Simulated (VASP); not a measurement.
Here is a VASP 6.6.1 calculation.

The input INCAR:

```
PREC     = Accurate       # precision mode
ENCUT    = 900            # plane-wave cutoff, eV
EDIFF    = 1E-8           # SCF threshold, eV
ISMEAR   = -1             # smearing method
SIGMA    = 0.05           # smearing width, eV
LREAL    = F              # projectors in reciprocal space
LASPH    = T              # aspherical terms in the spheres
NELM     = 100            # most SCF steps
ALGO     = Normal         # electronic algorithm
ISIF     = 2              # what is computed and relaxed
LWAVE    = F              # write WAVECAR
LCHARG   = F              # write CHGCAR
GGA      = PE             # functional
ADDGRID  = F
```

The input KPOINTS:

```
regular mesh
0
Gamma
  18 18 18
```

POSCAR

```
CaPd
1.0
    3.5056854800      0.0000000000      0.0000000000
    0.0000000000      3.5056854800      0.0000000000
    0.0000000000      0.0000000000      3.5056854800
Pd Ca
1 1
Direct
    0.5000000000      0.5000000000      0.5000000000
    0.0000000000      0.0000000000      0.0000000000
```

Potentials or basis: VASP PAW PBE potentials, release 64 (Pd, Ca_sv).

Command:

```console
$ cat potpaw_PBE.64/Pd/POTCAR potpaw_PBE.64/Ca_sv/POTCAR > POTCAR
$ mpirun -np 1 vasp_std > vasp.out
```

(1) Predict the pressure.

(2) What does it give for the band gap on the k mesh?

Answers

(1) 1.7 GPa.

(2) none (metal or under the smearing width).

Run time: the PBE single point behind this (2 atoms in its input) took 4.5 min on one MPI rank of Intel Xeon Platinum 8488C (Sapphire Rapids). The host was shared with other jobs.
